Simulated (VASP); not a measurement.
# MnAs: structure and properties in VASP, part 9 of 13

Aim: relax MnAs with LDA + U, compute its properties on that cell and hold them against experiment. The start is a computed cell from the Materials Project.

VASP 6.6.1, plane waves and PAW; the level of theory is named at each step.

Still holding for the runs below: The magnetic order is the lowest of the few collinear ones that converged above; longer or canted patterns were not tried. The k-mesh is coarse for a metal. A U on the itinerant d states of such a compound is hard to justify; it moves the bands at the Fermi level and favours large moments.

So far, largest spin moment in the PAW sphere (μB): step 2 (magnetic order: ferromagnetic) 4.17; step 4 (magnetic order: antiferromagnetic, q = (0, 0, 1/2)) 4.14; step 5 (magnetic order: antiferromagnetic, q = (1/2, 1/2, 1/2)) 4.12; step 6 (magnetic order: antiferromagnetic, q = (1/2, 1/2, 0)) 4.12; step 8 (relaxing cell and atoms (LDA + U)) 4.21.

## Step 11: Bands along the symmetry lines (LDA + U)

Level of this step: LDA, DFT+U (Mn d 5 eV), spin-polarised from a ferromagnetic start; plane waves and PAW (Mn_pv, As) (VASP).

The mesh alone shows little of the dispersion and can miss band extrema, so KPOINTS_OPT adds a path through the symmetry points after the self-consistent cycle.

INCAR

```
SYSTEM = MnAs
PREC = Accurate
ENCUT = 400
EDIFF = 1E-06
NELM = 100
ISMEAR = 0
SIGMA = 0.05
LREAL = .FALSE.
ALGO = Normal
GGA = CA
NBANDS = 39
ISPIN = 2
MAGMOM = 4.215 4.215 -0.221 -0.221
LDAU = .TRUE.
LDAUTYPE = 2
LDAUL = 2 -1
LDAUU = 5 0
LDAUJ = 0 0
LDAUPRINT = 1
LASPH = .TRUE.
LMAXMIX = 4
LORBIT = 11
LWAVE = .FALSE.
LCHARG = .FALSE.
KPAR = 8
```

POSCAR

```
MnAs
1.0
    3.7567853889      0.0000000000      0.0000000000
   -1.8783926944      3.2534715833      0.0000000000
    0.0000000000      0.0000000000      5.8820336236
Mn As
2 2
Direct
    0.0000000000      0.0000000000      0.0000000000
    0.0000000000      0.0000000000      0.5000000000
    0.6666666700      0.3333333300      0.7500000000
    0.3333333300      0.6666666700      0.2500000000
```

KPOINTS

```
Automatic mesh
0
Gamma
8 8 5
0 0 0
```

KPOINTS_OPT

```
Line mode
16
Line-mode
Reciprocal
  0.00000000   0.00000000   0.00000000 GAMMA
  0.50000000   0.00000000   0.00000000 M

  0.50000000   0.00000000   0.00000000 M
  0.33333333   0.33333333   0.00000000 K

  0.33333333   0.33333333   0.00000000 K
  0.00000000   0.00000000   0.00000000 GAMMA

  0.00000000   0.00000000   0.00000000 GAMMA
  0.00000000   0.00000000   0.50000000 A

  0.00000000   0.00000000   0.50000000 A
  0.50000000   0.00000000   0.50000000 L

  0.50000000   0.00000000   0.50000000 L
  0.33333333   0.33333333   0.50000000 H

  0.33333333   0.33333333   0.50000000 H
  0.00000000   0.00000000   0.50000000 A

  0.50000000   0.00000000   0.50000000 L
  0.50000000   0.00000000   0.00000000 M

  0.33333333   0.33333333   0.00000000 K
  0.33333333   0.33333333   0.50000000 H
```

PAW data sets: Mn_pv and As (LDA family, release 64).

Launch:

```sh
mpirun -np 8 vasp_std
```

Log:

```text
[... set-up lines as in an earlier step ...]
 entering main loop
       N       E                     dE             d eps       ncg     rms          rms(c)
DAV:   1     0.321943671808E+03    0.32194E+03   -0.15711E+04  4936   0.808E+02
DAV:   2    -0.504809875801E+01   -0.32699E+03   -0.30691E+03  4766   0.272E+02
DAV:   3    -0.248943234225E+02   -0.19846E+02   -0.19488E+02  5464   0.760E+01
DAV:   4    -0.251577828924E+02   -0.26346E+00   -0.26316E+00  5323   0.882E+00
DAV:   5    -0.251609651700E+02   -0.31823E-02   -0.31822E-02  5172   0.984E-01    0.150E+01
DAV:   6    -0.255124056156E+02   -0.35144E+00   -0.10906E+01  5163   0.369E+01    0.198E+01
DAV:   7    -0.253822467643E+02    0.13016E+00   -0.20247E+00  5058   0.136E+01    0.785E+00
DAV:   8    -0.253590215765E+02    0.23225E-01   -0.20498E-01  5644   0.396E+00    0.420E+00
DAV:   9    -0.253422168714E+02    0.16805E-01   -0.46784E-02  5342   0.158E+00    0.967E-01
DAV:  10    -0.253459373409E+02   -0.37205E-02   -0.10633E-02  5547   0.993E-01    0.265E-01
DAV:  11    -0.253462930843E+02   -0.35574E-03   -0.86126E-04  5284   0.179E-01    0.116E-01
DAV:  12    -0.253463282841E+02   -0.35200E-04   -0.46232E-05  5560   0.601E-02    0.525E-02
DAV:  13    -0.253463481861E+02   -0.19902E-04   -0.50796E-05  5462   0.293E-02    0.208E-02
DAV:  14    -0.253463493366E+02   -0.11505E-05   -0.32777E-06  5051   0.107E-02    0.103E-02
DAV:  15    -0.253463490494E+02    0.28721E-06   -0.11670E-06  3770   0.817E-03
   1 F= -.25346349E+02 E0= -.25345529E+02  d E =-.164105E-02  mag=     8.0541
 Start KPOINTS_OPT (optional k-point list driver)
k-point batch [1-30\144]
       N       E                     dE             ncg
DAV:   1    -0.333876761815E+04   -0.26524E+05     4920
DAV:   2    -0.130948529934E+05   -0.97561E+04     4780
DAV:   3    -0.136888888328E+05   -0.59404E+03     5596
DAV:   4    -0.136970713044E+05   -0.81825E+01     5226
DAV:   5    -0.136971886547E+05   -0.11735E+00     5200
DAV:   6    -0.136971920539E+05   -0.33992E-02     5308
DAV:   7    -0.136971921719E+05   -0.11799E-03     5400
DAV:   8    -0.136971921762E+05   -0.42959E-05     4255
DAV:   9    -0.136971921764E+05   -0.20648E-06     3171
[...]
k-point batch [121-144\144]
       N       E                     dE             ncg
DAV:   1     0.357398929686E+04   -0.29721E+05     4008
DAV:   2    -0.412304380538E+04   -0.76970E+04     3823
DAV:   3    -0.457742334163E+04   -0.45438E+03     4498
DAV:   4    -0.458346485160E+04   -0.60415E+01     4286
DAV:   5    -0.458354934277E+04   -0.84491E-01     4311
DAV:   6    -0.458355174663E+04   -0.24039E-02     4336
DAV:   7    -0.458355182890E+04   -0.82267E-04     4370
DAV:   8    -0.458355183184E+04   -0.29380E-05     3449
DAV:   9    -0.458355183198E+04   -0.14340E-06     2679
```

The job ended after 1.7 min (8 MPI ranks of Intel Xeon Platinum 8375C at 2.90GHz (Ice Lake), shared host; peak memory 2.3 GiB; 13 min of CPU time).

OUTCAR, selected parts (step 11):

```text
   k-points           NKPTS =     30   k-points in BZ     NKDIM =     30   number of bands    NBANDS=     39

   NELECT =      36.0000    total number of electrons

atom =   1  type =  1  l = 2

 onsite density matrix

spin component  1

spin component  2

  0.0684  0.0000 -0.0000 -0.0574 -0.0000
  0.0000  0.1078  0.0000  0.0000 -0.0574
 -0.0000  0.0000  0.0467  0.0000 -0.0000
 -0.0574  0.0000  0.0000  0.1078 -0.0000
 -0.0000 -0.0574 -0.0000 -0.0000  0.0684

 occupancies and eigenvectors

  o =  0.0274  v =  0.0000  0.0000  0.0000  0.0000  0.0000  0.2983 -0.5406 -0.0000  0.2130 -0.7572      0.0000  0.0000  0.0000  0.0000  0.0000  0.0000  0.0000  0.0000  0.0000  0.0000
  o =  0.0274  v =  0.0000  0.0000  0.0000  0.0000  0.0000  0.7572  0.2130  0.0000  0.5406  0.2983      0.0000  0.0000  0.0000  0.0000  0.0000  0.0000  0.0000  0.0000  0.0000  0.0000
  o =  0.0467  v =  0.0000  0.0000  0.0000  0.0000  0.0000  0.0000  0.0000 -1.0000  0.0000  0.0000      0.0000  0.0000  0.0000  0.0000  0.0000  0.0000  0.0000  0.0000  0.0000  0.0000
  o =  0.1488  v =  0.0000  0.0000  0.0000  0.0000  0.0000  0.2130  0.7572  0.0000 -0.2984 -0.5406      0.0000  0.0000  0.0000  0.0000  0.0000  0.0000  0.0000  0.0000  0.0000  0.0000
  o =  0.1488  v =  0.0000  0.0000  0.0000  0.0000  0.0000 -0.5406  0.2984  0.0000  0.7572 -0.2130      0.0000  0.0000  0.0000  0.0000  0.0000  0.0000  0.0000  0.0000  0.0000  0.0000
  o =  0.8917  v =  0.2109  0.7611 -0.0000 -0.2999 -0.5352  0.0000  0.0000  0.0000  0.0000  0.0000      0.0000  0.0000  0.0000  0.0000  0.0000  0.0000  0.0000  0.0000  0.0000  0.0000
  o =  0.8917  v = -0.5352  0.2999 -0.0000  0.7611 -0.2109  0.0000  0.0000  0.0000  0.0000  0.0000      0.0000  0.0000  0.0000  0.0000  0.0000  0.0000  0.0000  0.0000  0.0000  0.0000
  o =  0.9255  v = -0.0000 -0.0000 -1.0000 -0.0000 -0.0000  0.0000  0.0000  0.0000  0.0000  0.0000      0.0000  0.0000  0.0000  0.0000  0.0000  0.0000  0.0000  0.0000  0.0000  0.0000
  o =  0.9262  v =  0.2998 -0.5352  0.0000  0.2108 -0.7611  0.0000  0.0000  0.0000  0.0000  0.0000      0.0000  0.0000  0.0000  0.0000  0.0000  0.0000  0.0000  0.0000  0.0000  0.0000
  o =  0.9262  v =  0.7611  0.2108 -0.0000  0.5352  0.2998  0.0000  0.0000  0.0000  0.0000  0.0000      0.0000  0.0000  0.0000  0.0000  0.0000  0.0000  0.0000  0.0000  0.0000  0.0000

atom =   2  type =  1  l = 2

 onsite density matrix

spin component  1

spin component  2

  0.0684 -0.0000 -0.0000  0.0574 -0.0000
 -0.0000  0.1078 -0.0000  0.0000  0.0574
 -0.0000 -0.0000  0.0467 -0.0000 -0.0000
  0.0574  0.0000 -0.0000  0.1078  0.0000
 -0.0000  0.0574 -0.0000  0.0000  0.0684

 occupancies and eigenvectors

  o =  0.0274  v =  0.0000  0.0000  0.0000  0.0000  0.0000  0.2974  0.5409 -0.0000 -0.2124 -0.7576      0.0000  0.0000  0.0000  0.0000  0.0000  0.0000  0.0000  0.0000  0.0000  0.0000
  o =  0.0274  v =  0.0000  0.0000  0.0000  0.0000  0.0000  0.7576 -0.2124  0.0000 -0.5409  0.2974      0.0000  0.0000  0.0000  0.0000  0.0000  0.0000  0.0000  0.0000  0.0000  0.0000
  o =  0.0467  v =  0.0000  0.0000  0.0000  0.0000  0.0000  0.0000 -0.0000 -1.0000 -0.0000  0.0000      0.0000  0.0000  0.0000  0.0000  0.0000  0.0000  0.0000  0.0000  0.0000  0.0000
  o =  0.1488  v =  0.0000  0.0000  0.0000  0.0000  0.0000  0.2129 -0.7572  0.0000  0.2983 -0.5406      0.0000  0.0000  0.0000  0.0000  0.0000  0.0000  0.0000  0.0000  0.0000  0.0000
  o =  0.1488  v =  0.0000  0.0000  0.0000  0.0000  0.0000 -0.5406 -0.2983  0.0000 -0.7572 -0.2129      0.0000  0.0000  0.0000  0.0000  0.0000  0.0000  0.0000  0.0000  0.0000  0.0000
  o =  0.8917  v =  0.2109 -0.7611 -0.0000  0.2999 -0.5352  0.0000  0.0000  0.0000  0.0000  0.0000      0.0000  0.0000  0.0000  0.0000  0.0000  0.0000  0.0000  0.0000  0.0000  0.0000
  o =  0.8917  v = -0.5352 -0.2999 -0.0000 -0.7611 -0.2109  0.0000  0.0000  0.0000  0.0000  0.0000      0.0000  0.0000  0.0000  0.0000  0.0000  0.0000  0.0000  0.0000  0.0000  0.0000
  o =  0.9255  v = -0.0000  0.0000 -1.0000  0.0000 -0.0000  0.0000  0.0000  0.0000  0.0000  0.0000      0.0000  0.0000  0.0000  0.0000  0.0000  0.0000  0.0000  0.0000  0.0000  0.0000
  o =  0.9262  v =  0.2999  0.5352  0.0000 -0.2109 -0.7610  0.0000  0.0000  0.0000  0.0000  0.0000      0.0000  0.0000  0.0000  0.0000  0.0000  0.0000  0.0000  0.0000  0.0000  0.0000
  o =  0.9262  v =  0.7610 -0.2109 -0.0000 -0.5352  0.2999  0.0000  0.0000  0.0000  0.0000  0.0000      0.0000  0.0000  0.0000  0.0000  0.0000  0.0000  0.0000  0.0000  0.0000  0.0000

 E-fermi :   6.3349

 spin component 1
 k-point     1 :       0.0000    0.0000    0.0000
  band No.  band energies     occupation
    ...
     15       1.2343      1.00000
     16       1.2343      1.00000
     17       1.7766      1.00000
     18       1.7766      1.00000
     19       3.1174      1.00000
     20       6.8458      0.00000
     21       6.8458      0.00000
     22       7.5542      0.00000
     23       8.1798      0.00000
     24       8.1798      0.00000
    ...

 k-point     2 :       0.1250    0.0000    0.0000
  band No.  band energies     occupation
    ...
     16       1.2830      1.00000
     17       1.7301      1.00000
     18       1.7719      1.00000
     19       3.1119      1.00000
     20       5.4928      1.00000
     21       6.3548      0.28647
     22       7.1071      0.00000
     23       7.6510      0.00000
     24       8.2818      0.00000
     25      10.9160      0.00000
    ...

  Total       -0.0030003     -0.0030003      0.0016608     -0.0000000      0.0000000      0.0000000
  in kB       -0.0668620     -0.0668620      0.0370118     -0.0000000      0.0000000      0.0000000
  external PRESSURE =      -0.0322374 kB  Pullay stress =       0.0000000 kB

 POSITION                                       TOTAL-FORCE (eV/Angst)
 -----------------------------------------------------------------------------------
      0.00000      0.00000      0.00000        -0.000000      0.000000      0.000000
      0.00000      0.00000      2.94102        -0.000000      0.000000      0.000000
      1.87839      1.08449      4.41153         0.000000      0.000000     -0.000000
     -0.00000      2.16898      1.47051        -0.000000     -0.000000      0.000000
 -----------------------------------------------------------------------------------
    total drift:                               -0.000000     -0.000000      0.000000

  FREE ENERGIE OF THE ION-ELECTRON SYSTEM (eV)
  ---------------------------------------------------
  free  energy   TOTEN  =       -25.3463490494 eV

  energy  without entropy=      -25.3447079967  energy(sigma->0) =      -25.34552852

[... 12 parts as in an earlier step ...]

[... 12 further parts left out ...]
```

Spin-orbit coupling is off here; it would split degenerate levels.

Numbers from this step:

| Quantity | Value |
| --- | --- |
| bands | 39 |
| pressure | -0.003224 GPa |

Spin up. The electronic bands at the labelled points (eV, zero at the Fermi level; # counts the bands kept):

```csv
point,#11,#12,#13,#14,#15,#16,#17,#18
Γ,-3.22,0.51,0.51,1.22,1.84,1.84,3.53,4.09
0.47 of the way,-3.23,-2.45,-0.76,-0.55,1.27,2.03,4.51,5.57
M,-4.03,-3.27,-2.77,-1.98,-0.31,2.06,3.99,4.23
0.53 of the way,-3.86,-3.50,-2.58,-1.58,-0.51,0.15,2.86,5.65
K,-4.42,-2.94,-1.41,-1.41,-1.24,-1.24,2.02,8.06
0.53 of the way,-3.21,-2.73,-1.99,0.58,0.60,1.20,4.79,5.96
Γ,-3.22,0.51,0.51,1.22,1.84,1.84,3.53,4.09
0.47 of the way,-3.15,-0.07,0.75,0.75,1.74,1.74,3.85,4.91
A,-2.17,-2.17,1.33,1.33,1.33,1.33,4.76,4.76
0.47 of the way,-2.14,-2.14,-0.60,-0.60,0.51,0.51,4.57,4.57
L,-4.17,-4.17,-0.27,-0.27,0.20,0.20,3.47,3.47
0.47 of the way,-4.12,-4.12,-1.91,-1.91,1.21,1.21,4.16,4.16
H,-4.04,-4.04,-3.18,-3.18,1.69,1.69,4.94,4.94
0.53 of the way,-2.15,-2.15,-1.18,-1.18,0.40,0.40,5.48,5.48
A,-2.17,-2.17,1.33,1.33,1.33,1.33,4.76,4.76
jump to L,-4.17,-4.17,-0.27,-0.27,0.20,0.20,3.47,3.47
0.47 of the way,-4.10,-4.09,-1.39,-1.34,0.55,1.07,2.85,4.16
M,-4.03,-3.27,-2.77,-1.98,-0.31,2.06,3.99,4.23
jump to K,-4.42,-2.94,-1.41,-1.41,-1.24,-1.24,2.02,8.06
0.47 of the way,-4.33,-3.46,-2.54,-2.54,0.28,0.28,3.10,6.76
H,-4.04,-4.04,-3.18,-3.18,1.69,1.69,4.94,4.94
```

Of the projections kept (Mn, As), the largest for each band there; the rest of the weight can lie on other orbitals:

```csv
point,#11,#12,#13,#14,#15,#16,#17,#18
Γ,Mn 0.91,As 0.85,As 0.85,As 0.93,As 0.64,As 0.64,As 0.58,As 0.56
M,As 0.71,As 0.75,Mn 0.78,As 0.78,Mn 0.68,As 0.66,Mn 0.72,Mn 0.50
K,Mn 1.00,As 0.66,Mn 0.52,Mn 0.52,Mn 0.59,Mn 0.59,Mn 0.87,As 0.62
Γ,Mn 0.91,As 0.85,As 0.85,As 0.93,As 0.64,As 0.64,As 0.58,As 0.56
A,As 0.57,As 0.57,As 0.72,As 0.72,As 0.72,As 0.72,Mn 0.53,Mn 0.53
L,Mn 0.89,Mn 0.89,As 0.60,As 0.60,As 0.57,As 0.57,Mn 0.54,Mn 0.54
```

Spin down. Electronic bands along the path, in eV, zero at the Fermi level; # counts the bands kept:

```csv
point,#3,#4,#5,#6,#7,#8,#9,#10
Γ,-1.94,0.50,0.50,0.52,1.09,1.47,1.47,1.57
0.47 of the way,-2.51,-2.01,-0.85,-0.73,0.56,1.86,2.08,2.62
M,-3.16,-2.60,-1.89,-1.86,0.04,2.01,2.24,2.55
0.53 of the way,-3.23,-3.01,-2.50,-2.30,1.21,2.02,2.33,2.48
K,-3.79,-2.71,-2.63,-2.63,1.77,1.92,2.34,2.34
0.53 of the way,-3.23,-2.24,-1.33,-0.98,0.92,1.95,2.41,2.52
Γ,-1.94,0.50,0.50,0.52,1.09,1.47,1.47,1.57
0.47 of the way,-1.77,-0.59,-0.22,-0.22,1.19,1.61,1.61,2.29
A,-1.17,-1.17,-1.17,-1.17,1.95,1.95,2.04,2.04
0.47 of the way,-1.83,-1.83,-1.50,-1.50,1.44,1.44,2.18,2.18
L,-1.87,-1.87,-1.86,-1.86,1.26,1.26,2.70,2.70
0.47 of the way,-2.99,-2.99,-1.58,-1.58,1.56,1.56,2.50,2.50
H,-4.32,-4.32,-1.53,-1.53,1.95,1.95,2.27,2.27
0.53 of the way,-2.03,-2.03,-1.67,-1.67,1.55,1.55,2.05,2.05
A,-1.17,-1.17,-1.17,-1.17,1.95,1.95,2.04,2.04
jump to L,-1.87,-1.87,-1.86,-1.86,1.26,1.26,2.70,2.70
0.47 of the way,-2.61,-1.88,-1.86,-1.85,0.43,1.88,2.39,2.64
M,-3.16,-2.60,-1.89,-1.86,0.04,2.01,2.24,2.55
jump to K,-3.79,-2.71,-2.63,-2.63,1.77,1.92,2.34,2.34
0.47 of the way,-4.21,-3.24,-2.06,-2.06,1.91,2.15,2.15,2.25
H,-4.32,-4.32,-1.53,-1.53,1.95,1.95,2.27,2.27
```

Of the projections kept (Mn, As), the largest for each band there; the rest of the weight can lie on other orbitals:

```csv
point,#3,#4,#5,#6,#7,#8,#9,#10
Γ,Mn 0.50,As 0.89,As 0.89,Mn 0.97,As 0.94,Mn 0.96,Mn 0.96,Mn 0.96
M,As 0.79,As 0.53,As 0.82,Mn 0.52,Mn 0.93,Mn 0.94,Mn 0.98,Mn 0.98
K,As 0.66,As 0.71,As 0.68,As 0.68,Mn 0.96,Mn 0.91,Mn 0.95,Mn 0.95
Γ,Mn 0.50,As 0.89,As 0.89,Mn 0.97,As 0.94,Mn 0.96,Mn 0.96,Mn 0.96
A,As 0.52,As 0.52,As 0.52,As 0.52,Mn 0.85,Mn 0.85,Mn 0.97,Mn 0.97
L,As 0.59,As 0.59,As 0.62,As 0.62,Mn 0.93,Mn 0.93,Mn 0.97,Mn 0.97
```

There is no gap at this level.

[end of part 9 of 13]

[Lines on the potential files, build, host, timing and source positions are cut from VASP's logs without a mark.]

[Logs are printed without paths, hosts, clocks, repeated set-up lines and the standing remarks that a program may print on its own settings, such as how far it seeks lower states.]

[Hosts, paths, dates, database ids (printed as entryN), source tags and the programs' standing remarks are cut or masked in the printed files.]

[A measured line is paired with the nearest computed mode of its activity, which favours agreement.]

[In band tables of VASP the shares of atoms and orbitals are scaled to a sum of 1 inside the atoms' spheres.]
